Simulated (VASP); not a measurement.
# Fe3Rh (Fm-3m) in VASP: a series of runs

Runs on Fe3Rh. Level: PBEsol. Tasks: single point.

Everything below comes from runs of VASP 6.6.1. Logs are shortened: lines on timing, memory, paths and dates and some standing lists are left out, and cuts for length are marked.

**1. The cell of the first run**

The structure is cubic, space group Fm-3m (No. 225). The conventional cell has a = 5.861 Å, b = 5.861 Å, c = 5.861 Å, α = 90.00°, β = 90.00°, γ = 90.00°. Fe (site symmetry -43m) has 4 Rh at 2.54 Å and 10 Fe at 2.54 to 2.93 Å within 3.3 Å. Within 3.3 Å of Fe (site symmetry m-3m) lie 8 Fe at 2.54 Å and 6 Rh at 2.93 Å. Rh (site symmetry m-3m) has 14 Fe at 2.54 to 2.93 Å within 3.3 Å.

**2. Single point, PBEsol, collinear spin**

INCAR

```
SYSTEM = Fe3Rh
  PREC = Accurate
  ENCUT = 600
  EDIFF = 1E-6
  ISMEAR = -1
  SIGMA = 0.15
  LREAL = .False.
  LASPH = .True.
  NELM = 200
  ALGO = Normal
  ISIF = 2
  LWAVE = .False.
  LCHARG = .False.
  ISPIN = 2
  MAGMOM = 3.09 -3.09 0 0
  LORBIT = 11
  NUPDOWN = 0.0
  LMAXMIX = 4
  GGA = PS
  NBANDS = 32
  GGA_COMPAT = .False.
```

KPOINTS

```
Automatic mesh
0
Gamma
  7 7 7
  0 0 0
```

POSCAR

```
Fe3Rh
1.0
    0.0000000000      2.9304000000      2.9304000000
    2.9304000000      0.0000000000      2.9304000000
    2.9304000000      2.9304000000      0.0000000000
Fe Rh
3 1
Direct
    0.7500000000      0.7500000000      0.7500000000
    0.2500000000      0.2500000000      0.2500000000
    0.0000000000      0.0000000000      0.0000000000
    0.5000000000      0.5000000000      0.5000000000
```

Potentials or basis: VASP PAW PBE potentials, release 64 (Fe, Rh_pv).

Started as:

```bash
$ cat potpaw_PBE.64/Fe/POTCAR potpaw_PBE.64/Rh_pv/POTCAR > POTCAR
$ mpirun -np 1 vasp_std > vasp.out
```

OUTCAR:

```text
SYSTEM = Fe3Rh
   PREC = Accurate
   ENCUT = 600
   EDIFF = 1E-6
   ISMEAR = -1
   LREAL = .False.
   LASPH = .True.
   NELM = 200
   ISIF = 2
   ISPIN = 2
   LORBIT = 11
   NUPDOWN = 0.0
   GGA = PS

 ion  position               nearest neighbor table
   1  0.750  0.750  0.750-   4 2.54   4 2.54   4 2.54   3 2.54   3 2.54   3 2.54   4 2.54   3 2.54
                             2 2.93   2 2.93   2 2.93   2 2.93   2 2.93   2 2.93
   2  0.250  0.250  0.250-   3 2.54   3 2.54   3 2.54   4 2.54   4 2.54   4 2.54   4 2.54   3 2.54
                             1 2.93   1 2.93   1 2.93   1 2.93   1 2.93   1 2.93
   3  0.000  0.000  0.000-   1 2.54   1 2.54   1 2.54   2 2.54   2 2.54   2 2.54   2 2.54   1 2.54
                             4 2.93   4 2.93   4 2.93   4 2.93   4 2.93   4 2.93
   4  0.500  0.500  0.500-   2 2.54   2 2.54   2 2.54   1 2.54   1 2.54   1 2.54   2 2.54   1 2.54
                             3 2.93   3 2.93   3 2.93   3 2.93   3 2.93   3 2.93

  LATTYP: Found a face centered cubic cell.
 ALAT       =     5.8608000000

  Lattice vectors:

 A1 = (   0.0000000000,   2.9304000000,   2.9304000000)
 A2 = (   2.9304000000,   0.0000000000,   2.9304000000)
 A3 = (   2.9304000000,   2.9304000000,   0.0000000000)

Analysis of symmetry for initial positions (statically):
=====================================================================
 Subroutine PRICEL returns:
 Original cell was already a primitive cell.

 Routine SETGRP: Setting up the symmetry group for a
 face centered cubic supercell.

 Subroutine GETGRP returns: Found 48 space group operations
 (whereof 48 operations were pure point group operations)
 out of a pool of 48 trial point group operations.

The static configuration has the point symmetry O_h .

Analysis of symmetry for dynamics (positions and initial velocities):
=====================================================================
 Subroutine PRICEL returns:
 Original cell was already a primitive cell.

 Routine SETGRP: Setting up the symmetry group for a
 face centered cubic supercell.

 Subroutine GETGRP returns: Found 48 space group operations
 (whereof 48 operations were pure point group operations)
 out of a pool of 48 trial point group operations.

The dynamic configuration has the point symmetry O_h .

Analysis of structural, dynamic, and magnetic symmetry:
=====================================================================
 Subroutine PRICEL returns:
 Original cell was already a primitive cell.

 Routine SETGRP: Setting up the symmetry group for a
 face centered cubic supercell.

 Subroutine GETGRP returns: Found 48 space group operations
 (whereof 48 operations were pure point group operations)
 out of a pool of 48 trial point group operations.

The overall configuration has the point symmetry O_h .

 Subroutine INISYM returns: Found 48 space group operations
 (whereof 48 operations are pure point group operations),
 and found     1 'primitive' translations

----------------------------------------------------------------------------------------

                                     Primitive cell

  volume of cell :      50.3281

  direct lattice vectors                    reciprocal lattice vectors
     0.000000000  2.930400000  2.930400000    -0.170625171  0.170625171  0.170625171
     2.930400000  0.000000000  2.930400000     0.170625171 -0.170625171  0.170625171
     2.930400000  2.930400000  0.000000000     0.170625171  0.170625171 -0.170625171

  length of vectors
     4.144211423  4.144211423  4.144211423     0.295531465  0.295531465  0.295531465

  position of ions in fractional coordinates (direct lattice)
     0.750000000  0.750000000  0.750000000
     0.250000000  0.250000000  0.250000000
     0.000000000  0.000000000  0.000000000
     0.500000000  0.500000000  0.500000000

  ion indices of the primitive-cell ions
   primitive index   ion index
                 1           1
                 2           2
                 3           3
                 4           4

----------------------------------------------------------------------------------------

 KPOINTS: Automatic mesh

Automatic generation of k-mesh.
 Grid dimensions read from file:
 generate k-points for:    7    7    7

 Generating k-lattice:

  Cartesian coordinates                     Fractional coordinates (reciprocal lattice)
    -0.024375024  0.024375024  0.024375024     0.142857143  0.000000000  0.000000000
     0.024375024 -0.024375024  0.024375024     0.000000000  0.142857143  0.000000000
     0.024375024  0.024375024 -0.024375024     0.000000000  0.000000000  0.142857143

  Length of vectors
     0.042218781  0.042218781  0.042218781

  Shift w.r.t. Gamma in fractional coordinates (k-lattice)
     0.000000000  0.000000000  0.000000000

 Subroutine IBZKPT returns following result:
 ===========================================

 Found     20 irreducible k-points:

 Following reciprocal coordinates:
            Coordinates               Weight
  0.000000  0.000000  0.000000      1.000000
  0.142857  0.000000  0.000000      8.000000
  0.285714  0.000000  0.000000      8.000000
  0.428571  0.000000  0.000000      8.000000
  0.142857  0.142857  0.000000      6.000000
  0.285714  0.142857  0.000000     24.000000
[... 12 lines left out ...]
 -0.428571  0.428571  0.142857     24.000000
 -0.285714  0.428571  0.142857     24.000000
   k-points           NKPTS =     20   k-points in BZ     NKDIM =     20   number of bands    NBANDS=     32
   number of dos      NEDOS =    301   number of ions     NIONS =      4
   total plane-waves  NPLWV =  46656
   dimension x,y,z NGX =    36 NGY =   36 NGZ =   36
   dimension x,y,z NGXF=    72 NGYF=   72 NGZF=   72
   ions per type =               3   1
   NGX,Y,Z   is equivalent  to a cutoff of  14.44, 14.44, 14.44 a.u.
   NGXF,Y,Z  is equivalent  to a cutoff of  28.88, 28.88, 28.88 a.u.
 SYSTEM =  Fe3Rh
   PREC   = accura    normal or accurate (medium, high low for compatibility)
   ISTART =      0    job   : 0-new  1-cont  2-samecut
   ICHARG =      2    charge: 1-file 2-atom 10-const
   ISPIN  =      2    spin polarized calculation?
   LNONCOLLINEAR =      F non collinear calculations
   LSORBIT =      F    spin-orbit coupling
   LASPH  =      T    aspherical Exc in radial PAW
[... 15 lines left out ...]
     AMIX     =   0.40;   BMIX     =  1.00
     AMIX_MAG =   1.60;   BMIX_MAG =  1.00
  volume/ion in A,a.u.               =      12.58        84.91
  Fermi-wavevector in a.u.,A,eV,Ry     =   1.503694  2.841570 30.764073  2.261096
  Thomas-Fermi vector in A             =   2.614771
   LORBIT       =     11    0 simple, 1 ext, 2 COOP (PROOUT), +10 PAW based schemes
   GGA     = PS    functional components
   LHFCALC =     F    Hartree Fock is set to
   AEXX    =    0.0000 exact exchange contribution
   IVDW    =     0    specifies the selected vdW correction
   LEPSILON=     F    determine dielectric tensor
   LRPA    =     F    only Hartree local field effects (RPA)
 spin polarized calculation
  energy-cutoff  :      600.00
  volume of cell :       50.33
 maximum number of plane-waves:      1693
 NGX is ok and might be reduce to    36
   NGX = 17   NGY = 17   NGZ = 17

 number of electron      39.0000000 magnetization       0.0000000

 number of electron      39.0000000 magnetization      -0.0000000

 Free energy of the ion-electron system (eV)
  ---------------------------------------------------
  ext. energy  EPLUGINS =         0.00000000
  ---------------------------------------------------
  free energy    TOTEN  =       -34.29544338 eV

  energy without entropy =      -33.92905412  energy(sigma->0) =      -34.11224875

 E-fermi :   7.0840     XC(G=0): -13.2469

 val. band max:        7.0584649107   @ k =  -0.1429   0.1429   0.0000
 cond. band min:       7.0888291913   @ k =  -0.2857   0.4286   0.1429
 fundamental gap:      0.0303642806
 Fermi energy:         7.0840476645

 spin component 1

 k-point     1 :       0.0000    0.0000    0.0000
  band No.  band energies     occupation
      1     -39.3998      1.00000
      2     -39.3998      1.00000
      3     -39.3998      1.00000
      4      -1.1834      1.00000
      5       2.2630      1.00000
      6       2.2630      1.00000
[... 23 lines left out ...]
     30      16.2752      0.00000
     31      16.2752      0.00000

 k-point     2 :       0.1429    0.0000    0.0000
  band No.  band energies     occupation
      1     -39.4005      1.00000
      2     -39.3999      1.00000
      3     -39.3999      1.00000
      4      -0.8778      1.00000
      5       2.3749      1.00000
      6       2.3750      1.00000
[... 23 lines left out ...]
     30      15.8928      0.00000
     31      16.5657      0.00000

 k-point     3 :       0.2857    0.0000    0.0000
  band No.  band energies     occupation
      1     -39.4020      1.00000
      2     -39.3999      1.00000
      3     -39.3999      1.00000
      4      -0.0167      1.00000
      5       2.6569      1.00000
      6       2.6569      1.00000
[... 567 lines left out ...]
     30      18.9673      0.00000
     31      21.2827      0.00000

 k-point    20 :      -0.2857    0.4286    0.1429
  band No.  band energies     occupation
      1     -39.4023      1.00000
      2     -39.4017      1.00000
      3     -39.4002      1.00000
      4       1.9522      1.00000
      5       2.2020      1.00000
      6       2.4783      1.00000
[... 23 lines left out ...]
     30      18.3941      0.00000
     31      18.6234      0.00000
 Fermi energy:         7.0840476645

 spin component 2

 k-point     1 :       0.0000    0.0000    0.0000
  band No.  band energies     occupation
      1     -39.3998      1.00000
      2     -39.3998      1.00000
      3     -39.3998      1.00000
      4      -1.1834      1.00000
      5       2.2630      1.00000
      6       2.2630      1.00000
[... 23 lines left out ...]
     30      16.2752      0.00000
     31      16.2752      0.00000

 k-point     2 :       0.1429    0.0000    0.0000
  band No.  band energies     occupation
      1     -39.4005      1.00000
      2     -39.3999      1.00000
      3     -39.3999      1.00000
      4      -0.8778      1.00000
      5       2.3749      1.00000
      6       2.3750      1.00000
[... 23 lines left out ...]
     30      15.8928      0.00000
     31      16.5657      0.00000

 k-point     3 :       0.2857    0.0000    0.0000
  band No.  band energies     occupation
      1     -39.4020      1.00000
      2     -39.3999      1.00000
      3     -39.3999      1.00000
      4      -0.0167      1.00000
      5       2.6569      1.00000
      6       2.6569      1.00000
[... 567 lines left out ...]
     30      18.9673      0.00000
     31      21.2827      0.00000

 k-point    20 :      -0.2857    0.4286    0.1429
  band No.  band energies     occupation
      1     -39.4023      1.00000
      2     -39.4017      1.00000
      3     -39.4002      1.00000
      4       1.9522      1.00000
      5       2.2020      1.00000
      6       2.4783      1.00000
[... 23 lines left out ...]
     30      18.3941      0.00000
     31      18.6234      0.00000
 [bands above 31 left out]

------------------------ aborting loop because EDIFF is reached ----------------------------------------

  FORCE on cell =-STRESS in cart. coord.  units (eV):
  Direction    XX          YY          ZZ          XY          YZ          ZX
  --------------------------------------------------------------------------------------
  -------------------------------------------------------------------------------------
  Total       -4.2610000     -4.2610000     -4.2610000      0.0000000      0.0000000     -0.0000000
  in kB     -135.6473790   -135.6473790   -135.6473790      0.0000000      0.0000000     -0.0000000
  external PRESSURE =    -135.6473790 kB  Pullay stress =       0.0000000 kB

 VOLUME and BASIS-vectors are now :
 -----------------------------------------------------------------------------
  energy-cutoff  :      600.00
  volume of cell :       50.33
      direct lattice vectors                 reciprocal lattice vectors
     0.000000000  2.930400000  2.930400000    -0.170625171  0.170625171  0.170625171
     2.930400000  0.000000000  2.930400000     0.170625171 -0.170625171  0.170625171
     2.930400000  2.930400000  0.000000000     0.170625171  0.170625171 -0.170625171

 POSITION                                       TOTAL-FORCE (eV/Angst)
 -----------------------------------------------------------------------------------
      4.39560      4.39560      4.39560         0.000000      0.000000      0.000000
      1.46520      1.46520      1.46520        -0.000000     -0.000000     -0.000000
      0.00000      0.00000      0.00000        -0.000000     -0.000000     -0.000000
      2.93040      2.93040      2.93040        -0.000000     -0.000000     -0.000000
 -----------------------------------------------------------------------------------
    total drift:                                0.000000      0.000000      0.000000

  FREE ENERGIE OF THE ION-ELECTRON SYSTEM (eV)
  ---------------------------------------------------
  free  energy   TOTEN  =       -34.2954433758 eV

  energy  without entropy=      -33.9290541177  energy(sigma->0) =      -34.11224875

 total charge

# of ion       s       p       d       tot
------------------------------------------
    1        0.477   0.509   6.099   7.085
    2        0.477   0.509   6.099   7.085
    3        0.427   0.466   6.270   7.163
    4        0.420   6.317   7.111  13.848
--------------------------------------------------
tot          1.801   7.801  25.579  35.182

 magnetization (x)

# of ion       s       p       d       tot
------------------------------------------
    1        0.016   0.021   2.767   2.805
    2       -0.016  -0.021  -2.767  -2.805
    3        0.000   0.000   0.000   0.000
    4        0.000   0.000   0.000   0.000
--------------------------------------------------
tot          0.000   0.000   0.000   0.000
```

Wall time 2.6 min (1 thread of Intel Xeon 8259CL, shared host); peak memory 0.27 GiB.

Results:

```
Free energy                                           : -34.2954 eV
Pressure                                              : -13.6 GPa
Net moment                                            : 0.00 μB per cell
Site moments                                          : Fe +2.81, -2.81, +0.00; Rh +0.00 μB
Valence electrons inside the program's atomic spheres : Fe 7.08, 7.16 (each value once); Rh 13.85
```

Caveat: the cell stands under tension; the PAW data sets were made with another functional, which shifts forces and pressure a little; the total moment is fixed, so each spin has its own Fermi level.

(Part 1 of 2 ends here.)
